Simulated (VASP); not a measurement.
# RbLuSe2 (R-3m) in VASP: further runs

Runs on RbLuSe2. Level: PBEsol. Tasks: single point.

Everything below comes from runs of VASP 6.6.1. Logs are shortened: lines on timing, memory, paths and dates and some standing lists are left out, and cuts for length are marked.

## 1. The cell of the first run

It takes space group R-3m (No. 166, trigonal). Conventional cell: a = 4.074 Å, b = 4.074 Å, c = 23.295 Å, α = 90.00°, β = 90.00°, γ = 120.00°. Rb (site symmetry -3m) has 6 Se at 3.34 Å and 6 Rb at 4.07 Å and 6 Lu at 4.54 Å within 4.6 Å. Lu (site symmetry -3m) has 6 Se at 2.80 Å within 3.7 Å. Se (site symmetry 3m) has 3 Lu at 2.80 Å and 3 Rb at 3.34 Å and 3 Se at 3.84 Å within 3.9 Å.

## 2. Single point, PBEsol (27.90 Å³/atom)

INCAR reads:

```
SYSTEM = RbLuSe2
ALGO = Normal ; EDIFF = 1E-7
ENCUT = 520 ; GGA = PS
ISIF = 2 ; ISMEAR = -1
LASPH = .True. ; LCHARG = .False.
LREAL = .False. ; LWAVE = .False.
NBANDS = 31 ; NELM = 60
PREC = Accurate ; SIGMA = 0.03
```

KPOINTS reads:

```
k-points
0
Gamma
  7 7 7
  0 0 0
```

POSCAR reads:

```
RbLuSe2
1.0
    2.0367962313      1.1759448524      7.7649476348
   -2.0367962313      1.1759448524      7.7649476348
    0.0000000000     -2.3518897048      7.7649476348
Rb Lu Se
1 1 2
Direct
    0.0000000000      0.0000000000      0.0000000000
    0.5000000000      0.5000000000      0.5000000000
    0.2317900000      0.2317900000      0.2317900000
    0.7682100000      0.7682100000      0.7682100000
```

Potentials or basis: VASP PAW PBE potentials, release 64 (Rb_sv, Lu, Se).

Launch:

```sh
$ cat potpaw_PBE.64/Rb_sv/POTCAR potpaw_PBE.64/Lu/POTCAR potpaw_PBE.64/Se/POTCAR > POTCAR
$ mpirun -np 1 vasp_std > vasp.out
```

OUTCAR:

```text
SYSTEM = RbLuSe2
   EDIFF = 1E-7
   ENCUT = 520
   GGA = PS
   ISIF = 2
   ISMEAR = -1
   LASPH = .True.
   LREAL = .False.
   NELM = 60
   PREC = Accurate

 ion  position               nearest neighbor table
   1  0.000  0.000  0.000-   4 3.34   3 3.34   4 3.34   4 3.34   3 3.34   3 3.34   2 4.54   2 4.54
                             2 4.54   2 4.54   2 4.54   2 4.54
   2  0.500  0.500  0.500-   3 2.80   4 2.80   3 2.80   3 2.80   4 2.80   4 2.80   1 4.54   1 4.54
                             1 4.54   1 4.54   1 4.54   1 4.54
   3  0.232  0.232  0.232-   2 2.80   2 2.80   2 2.80   1 3.34   1 3.34   1 3.34
   4  0.768  0.768  0.768-   2 2.80   2 2.80   2 2.80   1 3.34   1 3.34   1 3.34

  LATTYP: Found a trigonal (rhomboedric) cell.
 ALAT       =     8.1133098643
 COS(alpha) =     0.8739540095

  Lattice vectors:

 A1 = (   2.0367962313,   1.1759448524,   7.7649476348)
 A2 = (  -2.0367962313,   1.1759448524,   7.7649476348)
 A3 = (   0.0000000000,  -2.3518897048,   7.7649476348)

Analysis of symmetry for initial positions (statically):
=====================================================================
 Subroutine PRICEL returns:
 Original cell was already a primitive cell.

 Routine SETGRP: Setting up the symmetry group for a
 trigonal (rhombohedral) supercell.

 Subroutine GETGRP returns: Found 12 space group operations
 (whereof 12 operations were pure point group operations)
 out of a pool of 12 trial point group operations.

The static configuration has the point symmetry D_3d.

Analysis of symmetry for dynamics (positions and initial velocities):
=====================================================================
 Subroutine PRICEL returns:
 Original cell was already a primitive cell.

 Routine SETGRP: Setting up the symmetry group for a
 trigonal (rhombohedral) supercell.

 Subroutine GETGRP returns: Found 12 space group operations
 (whereof 12 operations were pure point group operations)
 out of a pool of 12 trial point group operations.

The dynamic configuration has the point symmetry D_3d.

 Subroutine INISYM returns: Found 12 space group operations
 (whereof 12 operations are pure point group operations),
 and found     1 'primitive' translations

----------------------------------------------------------------------------------------

                                     Primitive cell

  volume of cell :     111.5898

  direct lattice vectors                    reciprocal lattice vectors
     2.036796231  1.175944852  7.764947635     0.245483565  0.141730002  0.042927956
    -2.036796231  1.175944852  7.764947635    -0.245483565  0.141730002  0.042927956
     0.000000000 -2.351889705  7.764947635     0.000000000 -0.283460005  0.042927956

  length of vectors
     8.113309864  8.113309864  8.113309864     0.286692141  0.286692141  0.286692141

  position of ions in fractional coordinates (direct lattice)
     0.000000000  0.000000000  0.000000000
     0.500000000  0.500000000  0.500000000
     0.231790000  0.231790000  0.231790000
     0.768210000  0.768210000  0.768210000

  ion indices of the primitive-cell ions
   primitive index   ion index
                 1           1
                 2           2
                 3           3
                 4           4

----------------------------------------------------------------------------------------

 KPOINTS: k-points

Automatic generation of k-mesh.
 Grid dimensions read from file:
 generate k-points for:    7    7    7

 Generating k-lattice:

  Cartesian coordinates                     Fractional coordinates (reciprocal lattice)
     0.035069081  0.020247143  0.006132565     0.142857143  0.000000000  0.000000000
    -0.035069081  0.020247143  0.006132565     0.000000000  0.142857143  0.000000000
     0.000000000 -0.040494286  0.006132565     0.000000000  0.000000000  0.142857143

  Length of vectors
     0.040956020  0.040956020  0.040956020

  Shift w.r.t. Gamma in fractional coordinates (k-lattice)
     0.000000000  0.000000000  0.000000000

 Subroutine IBZKPT returns following result:
 ===========================================

 Found     44 irreducible k-points:

 Following reciprocal coordinates:
            Coordinates               Weight
  0.000000  0.000000  0.000000      1.000000
  0.142857  0.000000  0.000000      6.000000
  0.285714  0.000000  0.000000      6.000000
  0.428571  0.000000  0.000000      6.000000
  0.142857  0.142857  0.000000      6.000000
  0.285714  0.142857  0.000000     12.000000
[... 16 lines left out ...]
  0.285714  0.285714  0.142857      6.000000
  0.428571  0.285714  0.142857     12.000000
 [... further k-points ...]
   k-points           NKPTS =     44   k-points in BZ     NKDIM =     44   number of bands    NBANDS=     31
   number of dos      NEDOS =    301   number of ions     NIONS =      4
   total plane-waves  NPLWV = 216000
   dimension x,y,z NGX =    60 NGY =   60 NGZ =   60
   dimension x,y,z NGXF=   120 NGYF=  120 NGZF=  120
[... 31 lines left out ...]
   IMIX   =      4    mixing-type and parameters
     AMIX     =   0.40;   BMIX     =  1.00
     AMIX_MAG =   1.60;   BMIX_MAG =  1.00
  volume/ion in A,a.u.               =      27.90       188.26
  Fermi-wavevector in a.u.,A,eV,Ry     =   1.218389  2.302422 20.197467  1.484472
  Thomas-Fermi vector in A             =   2.353677
   LORBIT       =      0    0 simple, 1 ext, 2 COOP (PROOUT), +10 PAW based schemes
   GGA     = PS    functional components
   LHFCALC =     F    Hartree Fock is set to
   AEXX    =    0.0000 exact exchange contribution
   IVDW    =     0    specifies the selected vdW correction
   LEPSILON=     F    determine dielectric tensor
   LRPA    =     F    only Hartree local field effects (RPA)
 non-spin polarized calculation
  energy-cutoff  :      520.00
  volume of cell :      111.59
 maximum number of plane-waves:      3031
   NGX = 31   NGY = 31   NGZ = 31

 number of electron      45.9999998 magnetization

 Free energy of the ion-electron system (eV)
  ---------------------------------------------------
  ext. energy  EPLUGINS =         0.00000000
  ---------------------------------------------------
  free energy    TOTEN  =       -20.39883741 eV

  energy without entropy =      -20.39883741  energy(sigma->0) =      -20.39883741

 E-fermi :   2.3942     XC(G=0):  -9.4282

 val. band max:        1.7892930372   @ k =   0.0000   0.0000   0.0000
 cond. band min:       3.5423708709   @ k =  -0.4286  -0.4286   0.1429
 fundamental gap:      1.7530778337
 Fermi energy:         2.3942273440

 k-point     1 :       0.0000    0.0000    0.0000
  band No.  band energies     occupation
      1     -53.6820      2.00000
      2     -24.4722      2.00000
      3     -24.4023      2.00000
      4     -24.3227      2.00000
      5     -24.3227      2.00000
      6     -10.5239      2.00000
[... 23 lines left out ...]
     30       6.9605      0.00000
     31       7.7434      0.00000

 k-point     2 :       0.1429    0.0000    0.0000
  band No.  band energies     occupation
      1     -53.6817      2.00000
      2     -24.4632      2.00000
      3     -24.3981      2.00000
      4     -24.3413      2.00000
      5     -24.3267      2.00000
      6     -10.4163      2.00000
[... 23 lines left out ...]
     30       7.4615      0.00000
     31       8.3103      0.00000

 k-point     3 :       0.2857    0.0000    0.0000
  band No.  band energies     occupation
      1     -53.6808      2.00000
      2     -24.4431      2.00000
      3     -24.3901      2.00000
      4     -24.3807      2.00000
      5     -24.3357      2.00000
      6     -10.1653      2.00000
[... 23 lines left out ...]
     30       7.5846      0.00000
     31       8.1637      0.00000

 k-point     4 :       0.4286    0.0000    0.0000
  band No.  band energies     occupation
      1     -53.6801      2.00000
      2     -24.4291      2.00000
      3     -24.4133      2.00000
      4     -24.3801      2.00000
      5     -24.3428      2.00000
      6     -10.0734      2.00000
[... 635 lines left out ...]
     30       7.7915      0.00000
     31       8.1799      0.00000

 k-point    23 :       0.2857    0.2857    0.1429
  band No.  band energies     occupation
      1     -53.6817      2.00000
      2     -24.4647      2.00000
      3     -24.3966      2.00000
      4     -24.3413      2.00000
      5     -24.3267      2.00000
      6     -10.5205      2.00000
[... 23 lines left out ...]
     30       7.5456      0.00000
     31       8.1181      0.00000

 k-point    24 :       0.4286    0.2857    0.1429
  band No.  band energies     occupation
      1     -53.6810      2.00000
      2     -24.4498      2.00000
      3     -24.3900      2.00000
      4     -24.3685      2.00000
      5     -24.3358      2.00000
      6     -10.3048      2.00000
[... 23 lines left out ...]
     30       7.4980      0.00000
     31       8.1789      0.00000

 [... further k-points ...]

------------------------ aborting loop because EDIFF is reached ----------------------------------------

  FORCE on cell =-STRESS in cart. coord.  units (eV):
  Direction    XX          YY          ZZ          XY          YZ          ZX
  --------------------------------------------------------------------------------------
  -------------------------------------------------------------------------------------
  Total        0.6876597      0.6876597      0.9046143     -0.0000000     -0.0000000      0.0000000
  in kB        9.8732431      9.8732431     12.9882226     -0.0000000     -0.0000000      0.0000000
  external PRESSURE =      10.9115696 kB  Pullay stress =       0.0000000 kB

 VOLUME and BASIS-vectors are now :
 -----------------------------------------------------------------------------
  energy-cutoff  :      520.00
  volume of cell :      111.59
      direct lattice vectors                 reciprocal lattice vectors
     2.036796231  1.175944852  7.764947635     0.245483565  0.141730002  0.042927956
    -2.036796231  1.175944852  7.764947635    -0.245483565  0.141730002  0.042927956
     0.000000000 -2.351889705  7.764947635     0.000000000 -0.283460005  0.042927956

 POSITION                                       TOTAL-FORCE (eV/Angst)
 -----------------------------------------------------------------------------------
      0.00000      0.00000      0.00000         0.000000     -0.000000      0.000000
      0.00000      0.00000     11.64742        -0.000000     -0.000000     -0.000000
      0.00000      0.00000      5.39951         0.000000     -0.000000      0.053474
      0.00000      0.00000     17.89533         0.000000      0.000000     -0.053474
 -----------------------------------------------------------------------------------
    total drift:                               -0.000000      0.000000     -0.000000

  FREE ENERGIE OF THE ION-ELECTRON SYSTEM (eV)
  ---------------------------------------------------
  free  energy   TOTEN  =       -20.3988374089 eV

  energy  without entropy=      -20.3988374089  energy(sigma->0) =      -20.39883741
```

Wall time 15 min (1 thread of Intel Xeon 8259CL, shared host); peak memory 0.62 GiB.

Results:

| Quantity | Value |
| --- | --- |
| Free energy | -20.3988 eV |
| Pressure | 1.1 GPa |
| Largest force | 0.053 eV/Å |
| Band gap on the k mesh | 1.75 eV (least direct gap 2.62 eV) |

Forces in eV/Å, atoms in the order of the input:
```
Rb   0.000  0.000  0.000
Lu   0.000  0.000  0.000
Se   0.000  0.000  0.053
Se   0.000  0.000 -0.053
```

Stress tensor (GPa, compression positive):
```
0.99 0.00 0.00
0.00 0.99 0.00
0.00 0.00 1.30
```

Levels at points of the mesh, in eV from the valence-band top:
```
           k point  band 21  band 22  band 23  band 24  band 25  band 26
(0.00, 0.00, 0.00)    -0.37     0.00     0.00     2.62     3.02     3.14
```

Caveat: the PAW data sets were made with another functional, which shifts forces and pressure a little; spin-orbit coupling is left out, which moves the levels of the heavy elements.

## 3. Single point, PBEsol (28.77 Å³/atom)

This run uses another cell than the first one, of 28.77 Å³/atom.

INCAR reads:

```
SYSTEM = RbLuSe2
ALGO = Normal
EDIFF = 1E-6
ENCUT = 520
GGA = PS
ISIF = 2
ISMEAR = -1
LASPH = .TRUE.
LCHARG = .FALSE.
LREAL = .FALSE.
LWAVE = .FALSE.
NBANDS = 31
NELM = 80
PREC = Accurate
SIGMA = 0.03
```

KPOINTS reads:

```
k-points
0
G
  7 7 7
  0 0 0
```

POSCAR reads:

```
RbLuSe2
1.0
    2.0577956110      1.1880688499      7.8450042850
   -2.0577956110      1.1880688499      7.8450042850
    0.0000000000     -2.3761376998      7.8450042850
Rb Lu Se
1 1 2
Direct
    0.0000000000      0.0000000000      0.0000000000
    0.5000000000      0.5000000000      0.5000000000
    0.2317900000      0.2317900000      0.2317900000
    0.7682100000      0.7682100000      0.7682100000
```

Potentials or basis: VASP PAW PBE potentials, release 64 (Rb_sv, Lu, Se).

Launch:

```sh
$ cat potpaw_PBE.64/Rb_sv/POTCAR potpaw_PBE.64/Lu/POTCAR potpaw_PBE.64/Se/POTCAR > POTCAR
$ mpirun -np 1 vasp_std > vasp.out
```

It took 18 min on 1 thread of Intel Xeon 8259CL, shared host; peak memory 0.68 GiB.

The run converged. Its results:

| Item | Value |
| --- | --- |
| Free energy | -20.4056 eV |
| Pressure | -0.4 GPa |
| Largest force | 0.097 eV/Å |
| Band gap on the k mesh | 1.83 eV (least direct gap 2.56 eV) |

Forces on the atoms (eV/Å):
```
Rb   0.000  0.000  0.000
Lu   0.000  0.000  0.000
Se   0.000  0.000 -0.097
Se   0.000  0.000  0.097
```

Stress tensor (GPa, compression positive):
```
-0.52  0.00  0.00
 0.00 -0.52  0.00
 0.00  0.00 -0.29
```

Levels at points of the mesh, in eV from the valence-band top:
```csv
k point,band 21,band 22,band 23,band 24,band 25,band 26
"(0.00, 0.00, 0.00)",-0.36,0.00,0.00,2.55,2.99,3.16
```

Caveat: the PAW data sets were made with another functional, which shifts forces and pressure a little; spin-orbit coupling is left out, which moves the levels of the heavy elements. A k mesh can miss the band edges.

## 4. Single point, PBEsol (29.64 Å³/atom)

This run uses another cell than the first one, of 29.64 Å³/atom.

INCAR reads:

```
SYSTEM = RbLuSe2
  PREC = Accurate
  ENCUT = 520
  EDIFF = 1E-6
  ISMEAR = -1
  SIGMA = 0.03
  LREAL = .FALSE.
  LASPH = .TRUE.
  NELM = 60
  ALGO = Normal
  ISIF = 2
  LWAVE = .FALSE.
  LCHARG = .TRUE.
  GGA = PS
  LELF = .TRUE.
  LVHAR = .TRUE.
  NBANDS = 31
```

KPOINTS reads:

```
regular mesh
0
G
  7 7 7
  0 0 0
```

POSCAR reads:

```
RbLuSe2
1.0
    2.0783749323      1.1999503266      7.9234595324
   -2.0783749323      1.1999503266      7.9234595324
    0.0000000000     -2.3999006532      7.9234595324
Rb Lu Se
1 1 2
Direct
    0.0000000000      0.0000000000      0.0000000000
    0.5000000000      0.5000000000      0.5000000000
    0.2317900000      0.2317900000      0.2317900000
    0.7682100000      0.7682100000      0.7682100000
```

Launch:

```sh
$ cat potpaw_PBE.64/Rb_sv/POTCAR potpaw_PBE.64/Lu/POTCAR potpaw_PBE.64/Se/POTCAR > POTCAR
$ mpirun -np 1 vasp_std > vasp.out
```

Wall time 17 min (1 thread of Intel Xeon 8259CL, shared host); peak memory 0.69 GiB.

It converged, with:

```
Free energy            : -20.3810 eV
Pressure               : -1.8 GPa
Largest force          : 0.234 eV/Å
Band gap on the k mesh : 1.89 eV (least direct gap 2.47 eV)
```

Forces in eV/Å, atoms in the order of the input:
```
Rb   0.000  0.000  0.000
Lu   0.000  0.000  0.000
Se   0.000  0.000 -0.234
Se   0.000  0.000  0.234
```

Stress tensor (GPa, compression positive):
```
-1.81  0.00  0.00
 0.00 -1.81  0.00
 0.00  0.00 -1.65
```

Levels at points of the mesh, in eV from the valence-band top:
```csv
k point,band 20,band 21,band 22,band 23,band 24,band 25,band 26,band 27
"(0.00, 0.00, 0.00)",-1.62,-0.35,0.00,0.00,2.47,2.98,3.17,3.17
```

Caveat: the PAW data sets were made with another functional, which shifts forces and pressure a little; spin-orbit coupling is left out, which moves the levels of the heavy elements. A k mesh can miss the band edges.

## 5. Single point, PBEsol (30.80 Å³/atom)

This run uses another cell than the first one, of 30.80 Å³/atom.

INCAR reads:

```
SYSTEM = RbLuSe2
ALGO = Normal
EDIFF = 1E-6
ENCUT = 520
GGA = PS
ISIF = 2
ISMEAR = -1
LASPH = .True.
LCHARG = .False.
LREAL = .False.
LWAVE = .False.
NBANDS = 31
NELM = 100
PREC = Accurate
SIGMA = 0.03
```

KPOINTS reads:

```
k-points
0
Gamma
  7 7 7
  0 0 0
```

POSCAR reads:

```
RbLuSe2
1.0
    2.1051956315      1.2154352645      8.0257089975
   -2.1051956315      1.2154352645      8.0257089975
    0.0000000000     -2.4308705290      8.0257089975
Rb Lu Se
1 1 2
Direct
    0.0000000000      0.0000000000      0.0000000000
    0.5000000000      0.5000000000      0.5000000000
    0.2317900000      0.2317900000      0.2317900000
    0.7682100000      0.7682100000      0.7682100000
```

Launch:

```sh
$ cat potpaw_PBE.64/Rb_sv/POTCAR potpaw_PBE.64/Lu/POTCAR potpaw_PBE.64/Se/POTCAR > POTCAR
$ mpirun -np 1 vasp_std > vasp.out
```

It took 21 min on 1 thread of Intel Xeon 8259CL, shared host; peak memory 0.69 GiB.

It converged, with:

- Free energy: -20.3070 eV
- Pressure: -3.2 GPa
- Largest force: 0.396 eV/Å
- Band gap on the k mesh: 1.96 eV (least direct gap 2.36 eV)

Forces on the atoms (eV/Å):
```
Rb   0.000  0.000  0.000
Lu   0.000  0.000  0.000
Se   0.000  0.000 -0.396
Se   0.000  0.000  0.396
```

Stress tensor (GPa, compression positive):
```
-3.27  0.00  0.00
 0.00 -3.27  0.00
 0.00  0.00 -3.17
```

Levels at points of the mesh, in eV from the valence-band top:
| k point | band 21 | band 22 | band 23 | band 24 | band 25 | band 26 |
| --- | --- | --- | --- | --- | --- | --- |
| (0.00, 0.00, 0.00) | -0.34 | 0.00 | 0.00 | 2.36 | 2.98 | 3.18 |

Caveat: the cell stands under tension; the PAW data sets were made with another functional, which shifts forces and pressure a little; spin-orbit coupling is left out, which moves the levels of the heavy elements.

## 6. Single point, PBEsol (equal xx and yy strain of -2 %)

INCAR reads:

```
ALGO = Normal
EDIFF = 1E-6
ENCUT = 520
GGA = PS
ISIF = 2
ISMEAR = -1
LASPH = T
LCHARG = F
LREAL = F
LWAVE = F
NBANDS = 31
NELM = 100
PREC = Accurate
SIGMA = 0.03
```

KPOINTS reads:

```
k-points
0
Gamma
  7 7 7
```

POSCAR reads:

```
RbLuSe2
1.0
    2.0234069968      1.1682145742      7.8713300000
   -2.0234069968      1.1682145742      7.8713300000
    0.0000000000     -2.3364291485      7.8713300000
Rb Lu Se
1 1 2
Direct
    0.0000000000      0.0000000000      0.0000000000
    0.5000000000      0.5000000000      0.5000000000
    0.2317900000      0.2317900000      0.2317900000
    0.7682100000      0.7682100000      0.7682100000
```

Potentials or basis: VASP PAW PBE potentials, release 64 (Rb_sv, Lu, Se).

Launch:

```sh
$ cat potpaw_PBE.64/Rb_sv/POTCAR potpaw_PBE.64/Lu/POTCAR potpaw_PBE.64/Se/POTCAR > POTCAR
$ mpirun -np 1 vasp_std > vasp.out
```

Wall time 7.6 min (1 thread of Intel Xeon Platinum 8559C (Emerald Rapids), shared host); peak memory 0.65 GiB.

It converged, with:

* Free energy: -20.3971 eV
* Pressure: 1.0 GPa
* Largest force: 0.036 eV/Å
* Band gap on the k mesh: 1.70 eV (least direct gap 2.44 eV)

Forces on the atoms (eV/Å):
```
Rb   0.000  0.000  0.000
Lu   0.000  0.000  0.000
Se   0.000  0.000  0.036
Se   0.000  0.000 -0.036
```

Stress tensor (GPa, compression positive):
```
1.30 0.00 0.00
0.00 1.30 0.00
0.00 0.00 0.53
```

Levels at points of the mesh, in eV from the valence-band top:
```
           k point  band 21  band 22  band 23  band 24  band 25  band 26
(0.00, 0.00, 0.00)    -0.47     0.00     0.00     2.44     3.03     3.14
```

Caveat: the cell differs from its parent crystal (equal xx and yy strain of -2 %); the PAW data sets were made with another functional, which shifts forces and pressure a little; spin-orbit coupling is left out, which moves the levels of the heavy elements.

## 7. The runs side by side

```csv
cell,gap on the mesh (eV),pressure (GPa),largest force (eV/Å)
"a = 8.113 Å, angles 29.1°, 4 atoms",1.75,1.1,0.05
"a = 8.197 Å, angles 29.1°, 4 atoms",1.83,-0.4,0.10
"a = 8.279 Å, angles 29.1°, 4 atoms",1.89,-1.8,0.23
"a = 8.386 Å, angles 29.1°, 4 atoms",1.96,-3.2,0.40
"a = 8.211 Å, angles 28.5°, 4 atoms",1.70,1.0,0.04
```

Alike in all rows: task single point; level PBEsol; potentials or basis VASP PAW PBE potentials, release 64 (Rb_sv, Lu, Se); no spin polarisation; k mesh 7 × 7 × 7; cutoff (eV) 520; smearing fermi-dirac 0.03 eV.

Caveats: the PAW data sets were made with another functional, which shifts forces and pressure a little; spin-orbit coupling is left out, which moves the levels of the heavy elements; the cell stands under tension (at least some runs).

Absolute energies hang on the potentials; compare differences alone.
